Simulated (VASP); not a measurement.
# Zr2Ga (I4/mcm) in VASP: relaxation of the atoms with r2SCAN

Aim: the relaxation of the atoms of Zr2Ga with r2SCAN.

All numbers are computed with VASP 6.6.1; they aren't measurements. Logs are shortened: lines on timing, memory, paths and dates and some standing lists are left out, and cuts for length are marked.

## 1. The cell of the first run

The structure is tetragonal, space group I4/mcm (No. 140). The conventional cell has a = 6.709 Å, b = 6.709 Å, c = 5.436 Å, α = 90.00°, β = 90.00°, γ = 90.00°. Within 3.8 Å of Zr (site symmetry m2m) lie 4 Ga at 2.88 Å and 11 Zr at 2.93 to 3.59 Å. Within 3.6 Å of Ga (site symmetry 422) lie 2 Ga at 2.72 Å and 8 Zr at 2.88 Å.

## 2. Relaxation of the atoms, r2SCAN

Contents of POSCAR:

```
Zr2Ga
1.0
   -3.3546479400      3.3546479400      2.7180892000
    3.3546479400     -3.3546479400      2.7180892000
    3.3546479400      3.3546479400     -2.7180892000
Zr Ga
4 2
Direct
    0.6541460000      0.1541460000      0.8082920000
    0.1541460000      0.3458540000      0.5000000000
    0.3458540000      0.8458540000      0.1917080000
    0.8458540000      0.6541460000      0.5000000000
    0.2500000000      0.2500000000      0.0000000000
    0.7500000000      0.7500000000      0.0000000000
```

Contents of INCAR.step1:

```
ALGO = Normal
EDIFF = 1E-4
ENCUT = 520
GGA = PE
ISMEAR = -1
KPAR = 4
LASPH = True
LCHARG = False
LREAL = False
LWAVE = True
NELM = 100
PREC = Accurate
SIGMA = 0.1
```

Contents of INCAR.step2:

```
ALGO = Normal
EDIFF = 1E-7
EDIFFG = -0.01
ENCUT = 520
IBRION = 2
ISIF = 2
ISMEAR = -1
ISTART = 1
KPAR = 4
LASPH = True
LCHARG = False
LMIXTAU = True
LREAL = False
LWAVE = False
METAGGA = R2SCAN
NELM = 100
NSW = 50
PREC = Accurate
SIGMA = 0.1
```

Contents of KPOINTS:

```
k-points
0
Gamma
  8 8 8
```

Potentials or basis: VASP PAW PBE potentials, release 64 (Zr_sv, Ga_d).

On the command line:

```bash
$ cat potpaw_PBE.64/Zr_sv/POTCAR potpaw_PBE.64/Ga_d/POTCAR > POTCAR
$ cp INCAR.step1 INCAR
$ mpirun -np 4 vasp_std > vasp.out
$ cp INCAR.step2 INCAR
$ mpirun -np 4 vasp_std > vasp.out
```

OUTCAR:

```text
EDIFF = 1E-7
   EDIFFG = -0.01
   ENCUT = 520
   IBRION = 2
   ISIF = 2
   ISMEAR = -1
   ISTART = 1
   LASPH = True
   LREAL = False
   METAGGA = R2SCAN
   NELM = 100
   NSW = 50
   PREC = Accurate

 ion  position               nearest neighbor table
   1  0.654  0.154  0.808-   5 2.88   6 2.88   5 2.88   6 2.88   3 2.93   3 3.27   3 3.27   2 3.42
                             4 3.42   4 3.42   2 3.42   2 3.59   4 3.59   4 3.59   2 3.59
   2  0.154  0.346  0.500-   6 2.88   5 2.88   5 2.88   6 2.88   4 2.93   4 3.27   4 3.27   1 3.42
                             3 3.42   1 3.42   3 3.42   1 3.59   3 3.59   3 3.59   1 3.59
   3  0.346  0.846  0.192-   5 2.88   6 2.88   5 2.88   6 2.88   1 2.93   1 3.27   1 3.27   4 3.42
                             2 3.42   2 3.42   4 3.42   4 3.59   2 3.59   4 3.59   2 3.59
   4  0.846  0.654  0.500-   5 2.88   6 2.88   6 2.88   5 2.88   2 2.93   2 3.27   2 3.27   1 3.42
                             3 3.42   1 3.42   3 3.42   1 3.59   3 3.59   1 3.59   3 3.59
   5  0.250  0.250  0.000-   6 2.72   6 2.72   1 2.88   3 2.88   1 2.88   3 2.88   2 2.88   4 2.88
                             4 2.88   2 2.88
   6  0.750  0.750  0.000-   5 2.72   5 2.72   1 2.88   3 2.88   1 2.88   3 2.88   4 2.88   4 2.88
                             2 2.88   2 2.88

  LATTYP: Found a body centered tetragonal cell.
 ALAT       =     6.7092958800
 C/A-ratio  =     0.8102457392

  Lattice vectors:

 A1 = (  -3.3546479400,   3.3546479400,   2.7180892000)
 A2 = (   3.3546479400,  -3.3546479400,   2.7180892000)
 A3 = (   3.3546479400,   3.3546479400,  -2.7180892000)

Analysis of symmetry for initial positions (statically):
=====================================================================
 Subroutine PRICEL returns:
 Original cell was already a primitive cell.

 Routine SETGRP: Setting up the symmetry group for a
 body centered tetragonal supercell.

 Subroutine GETGRP returns: Found 16 space group operations
 (whereof  8 operations were pure point group operations)
 out of a pool of 16 trial point group operations.

The static configuration has the point symmetry C_4h.
 The point group associated with its full space group is D_4h.

Analysis of symmetry for dynamics (positions and initial velocities):
=====================================================================
 Subroutine PRICEL returns:
 Original cell was already a primitive cell.

 Routine SETGRP: Setting up the symmetry group for a
 body centered tetragonal supercell.

 Subroutine GETGRP returns: Found 16 space group operations
 (whereof  8 operations were pure point group operations)
 out of a pool of 16 trial point group operations.

The dynamic configuration has the point symmetry C_4h.
 The point group associated with its full space group is D_4h.

 Subroutine INISYM returns: Found 16 space group operations
 (whereof  8 operations are pure point group operations),
 and found     1 'primitive' translations

----------------------------------------------------------------------------------------

                                     Primitive cell

  volume of cell :     122.3538

  direct lattice vectors                    reciprocal lattice vectors
    -3.354647940  3.354647940  2.718089200     0.000000000  0.149046937  0.183952756
     3.354647940 -3.354647940  2.718089200     0.149046937  0.000000000  0.183952756
     3.354647940  3.354647940 -2.718089200     0.149046937  0.149046937  0.000000000

  length of vectors
     5.467662618  5.467662618  5.467662618     0.236756427  0.236756427  0.210784200

  position of ions in fractional coordinates (direct lattice)
     0.654146000  0.154146000  0.808292000
     0.154146000  0.345854000  0.500000000
     0.345854000  0.845854000  0.191708000
     0.845854000  0.654146000  0.500000000
     0.250000000  0.250000000  0.000000000
     0.750000000  0.750000000  0.000000000

  ion indices of the primitive-cell ions
   primitive index   ion index
                 1           1
                 2           2
                 3           3
                 4           4
                 5           5
                 6           6

----------------------------------------------------------------------------------------

 KPOINTS: k-points

Automatic generation of k-mesh.
 Grid dimensions read from file:
 generate k-points for:    8    8    8

 Generating k-lattice:

  Cartesian coordinates                     Fractional coordinates (reciprocal lattice)
     0.000000000  0.018630867  0.022994095     0.125000000  0.000000000  0.000000000
     0.018630867  0.000000000  0.022994095     0.000000000  0.125000000  0.000000000
     0.018630867  0.018630867  0.000000000     0.000000000  0.000000000  0.125000000

  Length of vectors
     0.029594553  0.029594553  0.026348025

  Shift w.r.t. Gamma in fractional coordinates (k-lattice)
     0.000000000  0.000000000  0.000000000

 Subroutine IBZKPT returns following result:
 ===========================================

 Found     59 irreducible k-points:

 Following reciprocal coordinates:
            Coordinates               Weight
  0.000000  0.000000  0.000000      1.000000
  0.125000  0.000000  0.000000      8.000000
  0.250000  0.000000  0.000000      8.000000
  0.375000 -0.000000  0.000000      8.000000
  0.500000  0.000000  0.000000      4.000000
  0.125000  0.125000  0.000000      8.000000
[... 16 lines left out ...]
  0.250000  0.125000  0.125000     16.000000
  0.375000  0.125000  0.125000      8.000000
 [... further k-points ...]
   k-points           NKPTS =     59   k-points in BZ     NKDIM =     59   number of bands    NBANDS=     44
   number of dos      NEDOS =    301   number of ions     NIONS =      6
   total plane-waves  NPLWV =  74088
   dimension x,y,z NGX =    42 NGY =   42 NGZ =   42
   dimension x,y,z NGXF=    84 NGYF=   84 NGZF=   84
   ions per type =               4   2
   NGX,Y,Z   is equivalent  to a cutoff of  12.77, 12.77, 12.77 a.u.
   NGXF,Y,Z  is equivalent  to a cutoff of  25.54, 25.54, 25.54 a.u.
 SYSTEM =  unknown system
   PREC   = accura    normal or accurate (medium, high low for compatibility)
   ISTART =      1    job   : 0-new  1-cont  2-samecut
   ICHARG =      0    charge: 1-file 2-atom 10-const
   ISPIN  =      1    spin polarized calculation?
   LNONCOLLINEAR =      F non collinear calculations
   LSORBIT =      F    spin-orbit coupling
   LASPH  =      T    aspherical Exc in radial PAW
   ENCUT  =  520.0 eV  38.22 Ry    6.18 a.u.  10.17 10.17 10.17*2*pi/ulx,y,z
   NELM   =    100;   NELMIN=  2; NELMDL=  0     # of ELM steps
   EDIFF  = 0.1E-06   stopping-criterion for ELM
   LREAL  =      F    real-space projection
   EDIFFG = -.1E-01   stopping-criterion for IOM
   NSW    =     50    number of steps for IOM
   IBRION =      2    ionic relax: 0-MD 1-quasi-New 2-CG
   NFREE  =      1    steps in history (QN), initial steepest desc. (CG)
   ISIF   =      2    stress and relaxation
   ISYM   =      2    0-nonsym 1-usesym 2-fastsym
   POTIM  = 0.5000    time-step for ionic-motion
   TEBEG  =    0.0;   TEEND  =   0.0 temperature during run
   PSTRESS=    0.0 pullay stress
   NELECT =      74.0000    total number of electrons
   NUPDOWN=      -1.0000    fix difference up-down
   EMIN   =  10.00;   EMAX   =-10.00  energy-range for DOS
   EFERMI =   0.00;   METHOD = LEGACY
   ISMEAR =    -1;   SIGMA  =   0.10  broadening in eV -4-tet -1-fermi 0-gaus
   EFERMI_NEDOS =   21; number of points for ismear=-14 and -15
   IALGO  =     38    algorithm
   IMIX   =      4    mixing-type and parameters
     AMIX     =   0.40;   BMIX     =  1.00
     AMIX_MAG =   1.60;   BMIX_MAG =  1.00
  volume/ion in A,a.u.               =      20.39       137.61
  Fermi-wavevector in a.u.,A,eV,Ry     =   1.384457  2.616245 26.078583  1.916722
  Thomas-Fermi vector in A             =   2.508960
   LORBIT       =      0    0 simple, 1 ext, 2 COOP (PROOUT), +10 PAW based schemes
   METAGGA = R2SCAN    functional components
   LHFCALC =     F    Hartree Fock is set to
   AEXX    =    0.0000 exact exchange contribution
   IVDW    =     0    specifies the selected vdW correction
   LEPSILON=     F    determine dielectric tensor
   LRPA    =     F    only Hartree local field effects (RPA)
 conjugate gradient relaxation of ions
 non-spin polarized calculation
  energy-cutoff  :      520.00
  volume of cell :      122.35
 maximum number of plane-waves:      3323
 NGX is ok and might be reduce to    42
   NGX = 21   NGY = 21   NGZ = 21

 number of electron      74.0000009 magnetization

 Free energy of the ion-electron system (eV)
  ---------------------------------------------------
  ext. energy  EPLUGINS =         0.00000000
  ---------------------------------------------------
  free energy    TOTEN  =      -117.20506049 eV

  energy without entropy =     -117.02525531  energy(sigma->0) =     -117.11515790

 E-fermi :   8.0654     XC(G=0): -12.3773

 val. band max:        8.0652119704   @ k =  -0.2500  -0.3750   0.2500
 cond. band min:       8.0812280145   @ k =  -0.3750   0.5000   0.2500
 fundamental gap:      0.0160160441
 Fermi energy:         8.0654046389

 k-point     1 :       0.0000    0.0000    0.0000
  band No.  band energies     occupation
      1     -42.0626      2.00000
      2     -41.9905      2.00000
      3     -41.9194      2.00000
      4     -41.9194      2.00000
      5     -19.6926      2.00000
      6     -19.6687      2.00000
[... 36 lines left out ...]
     43      10.4732      0.00000
     44      11.7290      0.00000

 k-point     2 :       0.1250    0.0000    0.0000
  band No.  band energies     occupation
      1     -42.0577      2.00000
      2     -41.9907      2.00000
      3     -41.9220      2.00000
      4     -41.9217      2.00000
      5     -19.7064      2.00000
      6     -19.6676      2.00000
[... 1026 lines left out ...]
 k-point    24 :       0.3750    0.1250    0.1250
  band No.  band energies     occupation
      1     -42.0075      2.00000
      2     -42.0075      2.00000
      3     -41.9388      2.00000
      4     -41.9388      2.00000
      5     -19.7112      2.00000
      6     -19.7112      2.00000
[... 36 lines left out ...]
     43      11.3617      0.00000
     44      11.3617      0.00000

 [... further k-points ...]

------------------------ aborting loop because EDIFF is reached ----------------------------------------

  FORCE on cell =-STRESS in cart. coord.  units (eV):
  Direction    XX          YY          ZZ          XY          YZ          ZX
  --------------------------------------------------------------------------------------
  -------------------------------------------------------------------------------------
  Total        0.0190450      0.0190450     -0.0175561      0.0000000     -0.0000000      0.0000000
  in kB        0.2493872      0.2493872     -0.2298900      0.0000000     -0.0000000      0.0000000
  external PRESSURE =       0.0896282 kB  Pullay stress =       0.0000000 kB

 VOLUME and BASIS-vectors are now :
 -----------------------------------------------------------------------------
  energy-cutoff  :      520.00
  volume of cell :      122.35
      direct lattice vectors                 reciprocal lattice vectors
    -3.354647940  3.354647940  2.718089200     0.000000000  0.149046937  0.183952756
     3.354647940 -3.354647940  2.718089200     0.149046937  0.000000000  0.183952756
     3.354647940  3.354647940 -2.718089200     0.149046937  0.149046937  0.000000000

 POSITION                                       TOTAL-FORCE (eV/Angst)
 -----------------------------------------------------------------------------------
      1.03421      4.38886     -0.00000         0.004533      0.004533     -0.000000
      2.32044      1.03421      0.00000        -0.004533      0.004533      0.000000
      2.32044     -1.03421      2.71809        -0.004533     -0.004533      0.000000
      1.03421      2.32044      2.71809         0.004533     -0.004533      0.000000
      0.00000      0.00000      1.35904        -0.000000     -0.000000      0.000000
      0.00000      0.00000      4.07713         0.000000     -0.000000      0.000000
 -----------------------------------------------------------------------------------
    total drift:                               -0.000000      0.000000     -0.000000

  FREE ENERGIE OF THE ION-ELECTRON SYSTEM (eV)
  ---------------------------------------------------
  free  energy   TOTEN  =      -117.2050604947 eV

  energy  without entropy=     -117.0252553094  energy(sigma->0) =     -117.11515790

 reached required accuracy - stopping structural energy minimisation
```

Run time: 3.1 min. Hardware: 4 MPI ranks of Intel Xeon 6975P-C (Granite Rapids), shared host; peak memory 0.46 GiB.

Results:

```
Free energy                  : -117.2051 eV
Pressure after relaxing      : 0.0 GPa
Largest force after relaxing : 0.006 eV/Å
Band gap on the k mesh       : zero (bands 37 and 38 overlap by 0.69 eV)
```

Forces on the atoms (eV/Å):
```
Zr   0.005  0.005  0.000
Zr  -0.005  0.005  0.000
Zr  -0.005 -0.005  0.000
Zr   0.005 -0.005  0.000
Ga   0.000  0.000  0.000
Ga   0.000  0.000  0.000
```

Final structure:
```
Zr Ga
1.0
    -3.35465    3.35465    2.71809
     3.35465   -3.35465    2.71809
     3.35465    3.35465   -2.71809
Zr Ga
4 2
Direct
  0.65415 0.15415 0.80829
  0.15415 0.34585 0.50000
  0.34585 0.84585 0.19171
  0.84585 0.65415 0.50000
  0.25000 0.25000 0.00000
  0.75000 0.75000 0.00000
```

Caveat: the relaxation stopped at its first step, so nothing moved; the PAW data sets were made with another functional, which shifts forces and pressure a little.
